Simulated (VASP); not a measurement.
# P: convergence, layer in an electric field

P, sheet, 8 atoms in the cell. PBE; PAW potentials P (PBE set). VASP 6.6.1.

Wanted: polarisability along the normal within 2 %.

Starting cell: layer relaxed first with the same functional; Layers: 2.

POSCAR of the starting run:
```
P
1.0
    4.6259503627      0.0000000000      0.0000000000
    0.0000000000      3.3013654694      0.0000000000
    0.0000000000      0.0000000000     21.1964492094
P
8
Direct
    0.0000000000      0.0000000000      0.3302439919
    0.1785192591      0.0000000000      0.4293645354
    0.6785192591      0.5000000000      0.3302439919
    0.5000000000      0.5000000000      0.4293645354
    0.5000000000      0.0000000000      0.5706354646
    0.6785192591      0.0000000000      0.6697560081
    1.1785192591      0.5000000000      0.5706354646
    1.0000000000      0.5000000000      0.6697560081
```

The series start from field step (eV/A): 0.05; vacuum (Å): 14; SCF threshold EDIFF (eV): 1e-7; Cutoff ENCUT (eV): 330; k spacing (1/Å): 0.25; PREC: Accurate; ALGO: Normal. Each series keeps the choices made before it, and each single choice may use up half of a tolerance. Times cover all steps of a run.

## Field step (eV/A)

| Field step (eV/A) | Polarisability along the normal (Å³ per cell) | Time (s) |
|---|---|---|
| 0.3 | 11.3 | 93 |
| 0.1 | 11.29 | 88 |
| 0.05 | 11.29 | 86 |
| 0.02 | 11.29 | 90 |
| 0.01 (reference) | 11.29 | 87 |

## Vacuum (Å)

| Vacuum (Å) | Polarisability along the normal (Å³ per cell) | Time (s) |
|---|---|---|
| 6 | 11.06 | 35 |
| 8 | 11.25 | 48 |
| 11 | 11.29 | 67 |
| 14 | 11.3 | 93 |
| 18 | 11.3 | 119 |
| 24 (reference) | 11.3 | 174 |

## SCF threshold EDIFF (eV)

| SCF threshold EDIFF (eV) | Polarisability along the normal (Å³ per cell) | Time (s) |
|---|---|---|
| 0.0001 | 11.46 | 28 |
| 1e-5 | 11.22 | 39 |
| 1e-6 | 11.25 | 46 |
| 1e-7 | 11.25 | 48 |
| 1e-8 (reference) | 11.25 | 53 |

## Cutoff ENCUT (eV)

| Cutoff ENCUT (eV) | Polarisability along the normal (Å³ per cell) | Time (s) |
|---|---|---|
| 200 | 11.21 | 18 |
| 260 | 11.21 | 24 |
| 290 | 11.22 | 30 |
| 330 | 11.22 | 39 |
| 380 | 11.22 | 54 |
| 460 (reference) | 11.22 | 60 |

## k spacing (1/Å)

| k spacing (1/Å) | Polarisability along the normal (Å³ per cell) | Time (s) |
|---|---|---|
| 0.7 | 11.73 | 6.6 |
| 0.45 | 11.5 | 13 |
| 0.25 | 11.21 | 18 |
| 0.16 (reference) | 11.25 | 30 |

## PREC

| PREC | Polarisability along the normal (Å³ per cell) | Time (s) |
|---|---|---|
| Accurate | 11.21 | 18 |
| Normal | 11.23 | 12 |

## ALGO

| ALGO | Polarisability along the normal (Å³ per cell) | Time (s) |
|---|---|---|
| Normal | 11.23 | 12 |
| Fast | 11.24 | 11 |
| All | 11.29 | 13 |

## Question

The rows run from the loosest to the tightest (no order: PREC, ALGO). For each series: choose the loosest value from which every tighter one stays within half of the tolerance; where there is no order, keep the first row unless others stay within half of the tolerance and take at least 30 % less time, and then take the fastest.

## Answer

- field step (eV/A): 0.3
- vacuum (Å): 8
- SCF threshold EDIFF (eV): 1e-5
- Cutoff ENCUT (eV): 200
- k spacing (1/Å): 0.25
- PREC: Normal
- ALGO: Normal

## All choices together

| Input | Polarisability along the normal (Å³ per cell) | Time (s) |
|---|---|---|
| no dipole correction of the potential, program defaults (naive) | 0 | 13 |
| chosen settings | 11.23 | 12 |
| reference settings throughout | 11.31 | 493 |

The tolerance is met.

## The input

INCAR.step1:
```
  PREC = Normal
  ENCUT = 200
  EDIFF = 1E-5
  ISMEAR = 0
  SIGMA = 0.02
  LREAL = False
  LASPH = True
  ALGO = Normal
  NELM = 150
  LWAVE = False
  LCHARG = False
  GGA = PE
  KPAR = 4
  LDIPOL = True
  IDIPOL = 3
  DIPOL = 0.5 0.5 0.5
  AMIN = 0.01
  EFIELD = -0.3
```

INCAR.step2, as INCAR.step1 but for:
```
- EFIELD = -0.3
```

INCAR.step3 changes the same tag again: EFIELD = 0.3.

KPOINTS:
```
Automatic mesh
0
Gamma
  6 8 1
  0 0 0
```

POSCAR:
```
P
1.0
    4.6259503627      0.0000000000      0.0000000000
    0.0000000000      3.3013654694      0.0000000000
    0.0000000000      0.0000000000     15.1964492094
P
8
Direct
    0.0000000000      0.0000000000      0.2632193840
    0.1785192591      0.0000000000      0.4014756001
    0.6785192591      0.5000000000      0.2632193840
    0.5000000000      0.5000000000      0.4014756001
    0.5000000000      0.0000000000      0.5985243999
    0.6785192591      0.0000000000      0.7367806160
    1.1785192591      0.5000000000      0.5985243999
    1.0000000000      0.5000000000      0.7367806160
```

Commands (each step's output is kept before the next begins):
```
cat potpaw_PBE.64/P/POTCAR > POTCAR
cp INCAR.step1 INCAR
mpirun -np 4 vasp_std > vasp.out
rm WAVECAR CHG
cp INCAR.step2 INCAR
mpirun -np 4 vasp_std > vasp.out
rm WAVECAR CHG
cp INCAR.step3 INCAR
mpirun -np 4 vasp_std > vasp.out
```

Limits: The two layers are stacked at a typed spacing and shift, and only the single layer was relaxed.

The chosen input took VASP 6.6.1 12 s on 4 cores (Intel Xeon Platinum 8488C (Sapphire Rapids)), a shared host.
